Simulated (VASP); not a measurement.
**TiSi2: Si into a neighbouring Si vacancy**

Wanted: the minimum-energy path in TiSi2 for this move: Si into a neighbouring Si vacancy. The start is a computed cell from the Materials Project.

Method: PBEsol; plane waves and PAW (Ti, Si), in VASP 6.6.1.

This is a report of a sequence of runs, with most program output left out.

**1. The host crystal**

It takes space group Fddd (No. 70, orthorhombic). Conventional cell: a = 4.779 Å, b = 8.235 Å, c = 8.526 Å, α = 90.00°, β = 90.00°, γ = 90.00°. Ti has 10 Si at 2.55 to 2.78 Å nearest. Nearest to Si lie 5 Si at 2.52 to 2.79 Å and 5 Ti at 2.55 to 2.78 Å. Farther neighbours are not listed.

As a file:

```cif
data_structure
_symmetry_space_group_name_H-M 'Fddd:1'
_symmetry_Int_Tables_number 70
_cell_length_a 4.7790
_cell_length_b 8.2350
_cell_length_c 8.5258
_cell_angle_alpha 90.000
_cell_angle_beta 90.000
_cell_angle_gamma 90.000
_cell_volume 335.54
loop_
_atom_site_label
_atom_site_type_symbol
_atom_site_symmetry_multiplicity
_atom_site_Wyckoff_symbol
_atom_site_fract_x
_atom_site_fract_y
_atom_site_fract_z
_atom_site_occupancy
Ti1 Ti 8 b 0.75000 0.25000 0.25000 1
Si1 Si 16 f 0.75000 0.91257 0.25000 1
```

**2. Relax the host**

First cell and atoms are relaxed at a raised cutoff, so that later runs start from this functional's own cell.

The input, INCAR:

```
SYSTEM = TiSi2
PREC = Accurate
ENCUT = 350
EDIFF = 1E-06
NELM = 120
ISMEAR = 0
SIGMA = 0.1
LREAL = .FALSE.
ALGO = Normal
GGA = PS
NBANDS = 18
LASPH = .TRUE.
LORBIT = 11
LWAVE = .FALSE.
LCHARG = .FALSE.
KPAR = 3
IBRION = 2
NSW = 40
ISIF = 3
EDIFFG = -0.02
POTIM = 0.4
```

The input, POSCAR:

```
TiSi2
1.0
    0.0000000000      4.1175163063      4.2628978354
    2.3895119538      0.0000000000      4.2628978354
    2.3895119538      4.1175163063      0.0000000000
Ti Si
2 4
Direct
    0.7500000000      0.7500000000      0.7500000000
    0.5000000000      0.5000000000      0.5000000000
    0.4125656100      0.0874343900      0.4125656100
    0.0874343900      0.4125656100      0.0874343900
    0.1625656100      0.8374343900      0.1625656100
    0.8374343900      0.1625656100      0.8374343900
```

The input, KPOINTS:

```
Automatic mesh
0
Gamma
5 5 5
0 0 0
```

PAW data sets: Ti and Si (PBE family, release 64).

The run is started by

```bash
> mpirun -np 3 vasp_std
```

The job ended after 18 s (3 MPI ranks of AMD EPYC 9R45, shared host; peak memory 0.5 GiB; 50 s of CPU time).

The k-mesh is coarse for a metal. The PAW data sets were made with PBE, which is usual practice but a small mismatch for other functionals. The data set Ti keeps the semicore shell frozen, which is cheaper and a little less accurate. The run keeps the 8 symmetry operations of its start, so it cannot find a distortion of lower symmetry.

The steps of the relaxation:

| step | energy less that of the first step (eV) | largest force (eV/Å) | pressure (GPa) | volume (Å³) |
| --- | --- | --- | --- | --- |
| 1 | 0.0000 | 0.0058 | -1.80 | 83.88 |
| 2 | -0.0098 | 0.0074 | 0.82 | 82.37 |
| 3 | -0.0104 | 0.0070 | 0.33 | 82.64 |
| 4 | -0.0110 | 0.0126 | -0.07 | 82.80 |

| conventional cell, symmetrised | before | after | change |
| --- | --- | --- | --- |
| a (Å) | 4.779 | 4.748 | -0.7 % |
| b (Å) | 8.235 | 8.159 | -0.9 % |
| c (Å) | 8.526 | 8.550 | +0.3 % |
| volume (Å³/atom) | 13.98 | 13.80 | -1.3 % |

The relaxed structure:

```xyz
6
Lattice="0.0000 4.0793 4.2750 2.3738 0.0000 4.2750 2.3738 4.0793 0.0000" Properties=species:S:1:pos:R:3 pbc="T T T"
Ti    3.5608    6.1190    6.4125
Ti    2.3738    4.0793    4.2750
Si    1.1869    3.3655    2.1375
Si    1.1869    0.7138    2.1375
Si    2.3738    1.3259    4.2750
Si    2.3738    6.8328    4.2750
```

Numbers from this step:

| Quantity | Value |
| --- | --- |
| electronic cycles | 30 |
| electrons | 24 |
| free energy (TOTEN) | -43.51 eV |
| energy at zero smearing | -43.50 eV |
| Fermi energy | 7.963 eV |
| labelled metallic, from the levels on this mesh | yes |

The run ended after 4 ionic steps, 0.011 eV below its first step, once forces and stress met EDIFFG = -0.02.

**3. Relax the start**

System of this step: Ti8Si15. The cell holds 23 atoms: 8 Ti and 15 Si. Its edges and angles: a = 5.909 Å, b = 9.780 Å, c = 9.439 Å, α = 75.9°, β = 53.4°, γ = 50.8°. It derives from TiSi2. Nearest the centre at fractional (0.625, 0.062, 0.062): Si21 at 1.24 Å, Ti5 at 2.30 Å, Ti4 at 2.30 Å, Si12 at 2.64 Å, Si18 at 2.66 Å, Si14 at 2.69 Å, Si16 at 2.70 Å, Ti6 at 3.29 Å.

A path needs two true minima; the start is relaxed with symmetry off.

The input, INCAR:

```
SYSTEM = Ti8Si15
PREC = Normal
ENCUT = 280
EDIFF = 1E-05
NELM = 120
ISMEAR = 1
SIGMA = 0.15
LREAL = Auto
ALGO = Fast
GGA = PS
NBANDS = 69
LASPH = .TRUE.
LORBIT = 11
LWAVE = .FALSE.
LCHARG = .FALSE.
KPAR = 3
IBRION = 2
NSW = 60
ISIF = 2
EDIFFG = -0.05
POTIM = 0.4
MAXMIX = 40
ISYM = 0
```

The input, POSCAR:

```
Ti8Si15
1.0
    0.0000000000      4.0793105286      4.2750034152
    4.7476752702      0.0000000000      8.5500068304
    4.7476752702      8.1586210572      0.0000000000
Ti Si
8 15
Direct
    0.7513312581      0.3751073226      0.3763484813
    0.7587531993      0.3716675506      0.8728427849
    0.7545393128      0.8735831438      0.3741548934
    0.7501094749      0.8762241223      0.8750149367
    0.5015752575      0.2480846077      0.2488130147
    0.4968905734      0.2508706045      0.7516520879
    0.5026824246      0.7486778337      0.2480283080
    0.5066881714      0.7490108231      0.7498281754
    0.4188907475      0.0401458029      0.6984331864
    0.4153198697      0.5428484201      0.2053730656
    0.3999784073      0.5491275104      0.7097940716
    0.0820217161      0.2105401662      0.0480651890
    0.0860076674      0.2073878963      0.5404468065
    0.0824245775      0.7071895216      0.0432697100
    0.0852483831      0.7071459373      0.5425505722
    0.1610099753      0.4183107054      0.0820915254
    0.1629431847      0.4192789293      0.5832222866
    0.1665767543      0.9155386646      0.0810144685
    0.1583174645      0.9229803705      0.5807231708
    0.8337797984      0.0823758335      0.4175396473
    0.8356340173      0.0798854771      0.9203424334
    0.8415530787      0.5781316495      0.4172034440
    0.8345037074      0.5788913368      0.9221007512
```

KPOINTS is that of step 2.

The run is started by

```bash
> mpirun -np 3 vasp_std
```

The job ended after 7.2 min (3 MPI ranks; peak memory 1.3 GiB).

Relaxation path:

| step | energy less that of the first step (eV) | largest force (eV/Å) |
| --- | --- | --- |
| 1 | 0.0000 | 0.5484 |
| 2 | -0.0845 | 0.3197 |
| 3 | -0.1073 | 0.2864 |
| 4 | -0.1258 | 0.1022 |
| 5 | -0.1296 | 0.0879 |
| 6 | -0.1328 | 0.0643 |
| 7 | -0.1342 | 0.0647 |
| 8 | -0.1356 | 0.0339 |

The atoms that moved most (Å):

| atom | dx | dy | dz | length |
| --- | --- | --- | --- | --- |
| Si9 | 0.054 | 0.022 | 0.001 | 0.058 |
| Si11 | -0.045 | 0.032 | 0.003 | 0.056 |
| Si12 | -0.042 | 0.034 | -0.012 | 0.055 |
| Si14 | 0.042 | -0.015 | 0.028 | 0.052 |
| Si21 | 0.000 | 0.010 | 0.046 | 0.047 |
| Ti2 | 0.032 | -0.031 | 0.001 | 0.044 |
| Si13 | -0.036 | -0.014 | -0.020 | 0.043 |
| Ti7 | 0.038 | -0.011 | 0.009 | 0.040 |

The relaxed structure:

```xyz
23
Lattice="0.0000 4.0793 4.2750 4.7477 0.0000 8.5500 4.7477 8.1586 0.0000" Properties=species:S:1:pos:R:3 pbc="T T T"
Ti    3.5561    6.1319    6.4047
Ti    5.9401   10.1856    6.4222
Ti    5.9301    6.1001   10.6746
Ti    8.3058   10.2014   10.6904
Ti    2.3519    4.0617    4.2662
Ti    4.7534    8.1674    4.2677
Ti    4.7696    4.0630    8.5589
Ti    7.1107    8.1705    8.5489
Si    3.5604    7.4292    2.1355
Si    3.5589    3.3702    6.4157
Si    5.9315    7.4549    6.4084
Si    1.1855    0.7606    2.1390
Si    3.5149    4.7462    2.1212
Si    3.6045    0.6747    6.4272
Si    5.9340    4.7790    6.4083
Si    2.3674    1.3555    4.2667
Si    4.7247    5.4260    4.2691
Si    4.7643    1.3212    8.5519
Si    7.1217    5.3904    8.5575
Si    2.3658    6.8377    4.2518
Si    4.7485   10.9274    4.3009
Si    4.7508    6.8228    8.5464
Si    7.1204   10.9109    8.5486
```

Numbers from this step:

```yaml
electronic_cycles: 59
electrons: 92
free_energy_toten: -165.3333 eV
energy_at_zero_smearing: -165.3361 eV
fermi_energy: 7.459 eV
```

The run ended after 8 ionic steps, 0.136 eV below its first step, once the forces on the free atoms met EDIFFG = -0.05.

**4. Relax the end**

The end state is relaxed in the same way, so that both ends share their errors.

INCAR is that of step 3.

The input, POSCAR:

```
Ti8Si15
1.0
    0.0000000000      4.0793105286      4.2750034152
    4.7476752702      0.0000000000      8.5500068304
    4.7476752702      8.1586210572      0.0000000000
Ti Si
8 15
Direct
    0.7512344920      0.3736867853      0.3773848470
    0.7558525312      0.3726665913      0.8739177809
    0.7419135150      0.8755770037      0.3781969826
    0.7511841508      0.8762215461      0.8733150238
    0.4923907486      0.2510089248      0.2498067706
    0.4964456891      0.2502795113      0.7534435278
    0.5021923766      0.7499994935      0.2499960883
    0.4967156796      0.7514203397      0.7522709077
    0.4109225876      0.0392735541      0.7096360255
    0.4098401242      0.5417457909      0.2076701113
    0.4115281368      0.5462533447      0.7051486619
    0.0925112432      0.2065954723      0.0428754599
    0.0801885972      0.2063634384      0.5452496861
    0.0782209399      0.7092788531      0.0481074319
    0.0884071162      0.7077897555      0.5428179401
    0.1607285271      0.4179642063      0.0821787192
    0.1595543997      0.4217804350      0.5801976619
    0.1465829963      0.9209395491      0.0854801718
    0.1638151813      0.9157510665      0.5868475895
    0.8422365855      0.0769151085      0.4178162254
    0.4150320290      0.0437284338      1.2041398892
    0.8394663523      0.5798538808      0.4184387472
    0.8380417986      0.5787559453      0.9176858032
```

KPOINTS is that of step 3.

The run is started by

```bash
> mpirun -np 3 vasp_std
```

Run time: 8.9 min. Hardware: 3 MPI ranks; peak memory 1.3 GiB; 23 min of CPU time.

The steps of the relaxation:

| step | energy less that of the first step (eV) | largest force (eV/Å) |
| --- | --- | --- |
| 1 | 0.0000 | 0.7614 |
| 2 | -0.1075 | 0.3538 |
| 3 | -0.1326 | 0.2378 |
| 4 | -0.1479 | 0.1533 |
| 5 | -0.1524 | 0.0974 |
| 6 | -0.1561 | 0.0602 |
| 7 | -0.1570 | 0.0601 |
| 8 | -0.1581 | 0.0337 |

The atoms that moved most (Å):

| atom | dx | dy | dz | length |
| --- | --- | --- | --- | --- |
| Si9 | 0.013 | -0.031 | 0.058 | 0.067 |
| Si16 | -0.041 | 0.035 | -0.007 | 0.055 |
| Si19 | 0.042 | -0.002 | 0.028 | 0.051 |
| Si18 | -0.027 | -0.018 | 0.037 | 0.050 |
| Si21 | 0.007 | -0.007 | -0.045 | 0.046 |
| Si14 | -0.026 | -0.029 | 0.013 | 0.041 |
| Ti4 | 0.025 | 0.025 | -0.018 | 0.039 |
| Si17 | -0.008 | 0.033 | -0.019 | 0.039 |

Final coordinates:

```xyz
23
Lattice="0.0000 4.0793 4.2750 4.7477 0.0000 8.5500 4.7477 8.1586 0.0000" Properties=species:S:1:pos:R:3 pbc="T T T"
Ti    3.5730    6.1070    6.4038
Ti    5.9114   10.2134    6.3932
Ti    5.9308    6.1108   10.6828
Ti    8.3315   10.2140   10.6855
Ti    2.3759    4.0742    4.2628
Ti    4.7558    8.1756    4.2774
Ti    4.7443    4.0933    8.5299
Ti    7.1263    8.1454    8.5459
Si    3.5687    7.4349    2.1503
Si    3.5649    3.3679    6.4023
Si    5.9349    7.4545    6.4045
Si    1.1704    0.7167    2.1271
Si    3.5617    4.8050    2.1188
Si    3.5698    0.6824    6.4115
Si    5.9596    4.7736    6.4093
Si    2.3332    1.3610    4.2532
Si    4.7486    5.4177    4.2698
Si    4.7507    1.2774    8.5380
Si    7.1760    5.4539    8.5581
Si    2.3761    6.8480    4.2681
Si    5.9319   11.5097    2.1035
Si    4.7525    6.8210    8.5422
Si    7.1267   10.9071    8.5349
```

This step gave:

| Property | Result |
| --- | --- |
| electronic cycles | 64 |
| free energy (TOTEN) | -165.3334 eV |
| energy at zero smearing | -165.3362 eV |
| Fermi energy | 7.458 eV |

The run ended after 8 ionic steps, 0.158 eV below its first step, once the forces on the free atoms met EDIFFG = -0.05.

[end of part 1 of 2]

[Lines on the potential files, build, host, timing and source positions are cut from VASP's logs without a mark.]

[Logs are printed without paths, hosts, clocks, repeated set-up lines and the standing remarks that a program may print on its own settings, such as how far it seeks lower states.]

[Hosts, paths, dates, database ids (printed as entryN), source tags and the programs' standing remarks are cut or masked in the printed files.]

[Runs that stopped without an error message from VASP are left out.]
